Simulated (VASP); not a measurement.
## FeSb2: electric field gradients with LDA

The system is FeSb2.

```xyz
6
Lattice="5.8230 0.0000 0.0000 0.0000 6.5230 0.0000 0.0000 0.0000 3.1940" Properties=species:S:1:pos:R:3 pbc="T T T"
Fe    0.0000    0.0000    0.0000
Fe    2.9115    3.2615    1.5970
Sb    1.1225    4.2168    0.0000
Sb    4.7005    2.3062    0.0000
Sb    4.0340    5.5677    1.5970
Sb    1.7890    0.9553    1.5970
```

* Program: VASP 6.6.1
* Task: electric field gradients
* Functional: LDA
* Potentials or basis: VASP PAW LDA potentials, release 64 (Fe, Sb)
* Cutoff: 520 eV
* k mesh: 6 × 5 × 10
* Occupations: fermi-dirac, width 0.05 eV
* Spin: collinear spin, ferromagnetic start
* Starting moments: [2.5, 2.5, 0.0, 0.0, 0.0, 0.0] μB
* Further INCAR settings: ALGO = Normal; EDIFF = 1e-07

```
Pressure                                              : -7.3 GPa
Largest force                                         : 0.086 eV/Å
Band gap on the k mesh                                : none (metal or under the smearing width)
Net moment                                            : 0.00 μB per cell
Valence electrons inside the program's atomic spheres : Fe 7.33; Sb 2.46
```

Forces on the atoms (eV/Å):
```
Fe   0.000  0.000  0.000
Fe   0.000  0.000  0.000
Sb   0.085 -0.012  0.000
Sb  -0.085  0.012  0.000
Sb   0.085  0.012  0.000
Sb  -0.085 -0.012  0.000
```

Stress tensor (GPa, compression positive):
```
-7.25  0.00  0.00
 0.00 -7.53  0.00
 0.00  0.00 -7.03
```

Levels at points of the mesh, in eV from the Fermi level:
Spin up:
```csv
k point,band 15,band 16,band 17,band 18,band 19,band 20,band 21,band 22
"(0.00, 0.00, 0.00)",-0.53,-0.32,-0.29,-0.19,1.05,2.11,3.75,4.15
"(0.50, 0.00, 0.00)",-0.38,-0.38,-0.35,-0.35,2.61,2.61,3.43,3.43
"(0.00, 0.00, 0.50)",-0.93,-0.93,-0.30,-0.30,0.17,0.17,1.43,1.43
"(0.50, 0.00, 0.50)",-0.81,-0.81,-0.36,-0.36,0.28,0.28,1.22,1.22
```
Spin down:
| k point | band 16 | band 17 | band 18 | band 19 | band 20 | band 21 |
| --- | --- | --- | --- | --- | --- | --- |
| (0.00, 0.00, 0.00) | -0.32 | -0.29 | -0.19 | 1.05 | 2.11 | 3.75 |
| (0.50, 0.00, 0.00) | -0.38 | -0.35 | -0.35 | 2.61 | 2.61 | 3.43 |
| (0.00, 0.00, 0.50) | -0.93 | -0.31 | -0.31 | 0.17 | 0.17 | 1.43 |
| (0.50, 0.00, 0.50) | -0.81 | -0.36 | -0.36 | 0.28 | 0.28 | 1.22 |

Electric field gradients, principal values (V/Å²):
```tsv
atom	Vxx	Vyy	Vzz
1 Fe	-14.795	-80.021	94.816
2 Fe	-14.795	-80.021	94.816
3 Sb	66.346	161.634	-227.980
4 Sb	66.346	161.634	-227.980
5 Sb	66.346	161.634	-227.980
6 Sb	66.346	161.634	-227.980
```

Wall time 12 min on 1 thread of Intel(R) Xeon(R) Platinum 8175M CPU @ 2.50GHz (Skylake/Cascade Lake) (shared host), peak memory 0.44 GiB.

Caveat: the starting moments collapsed, and a magnetic state may lie lower. The run has no spin-orbit coupling, so splittings on Sb are missing.
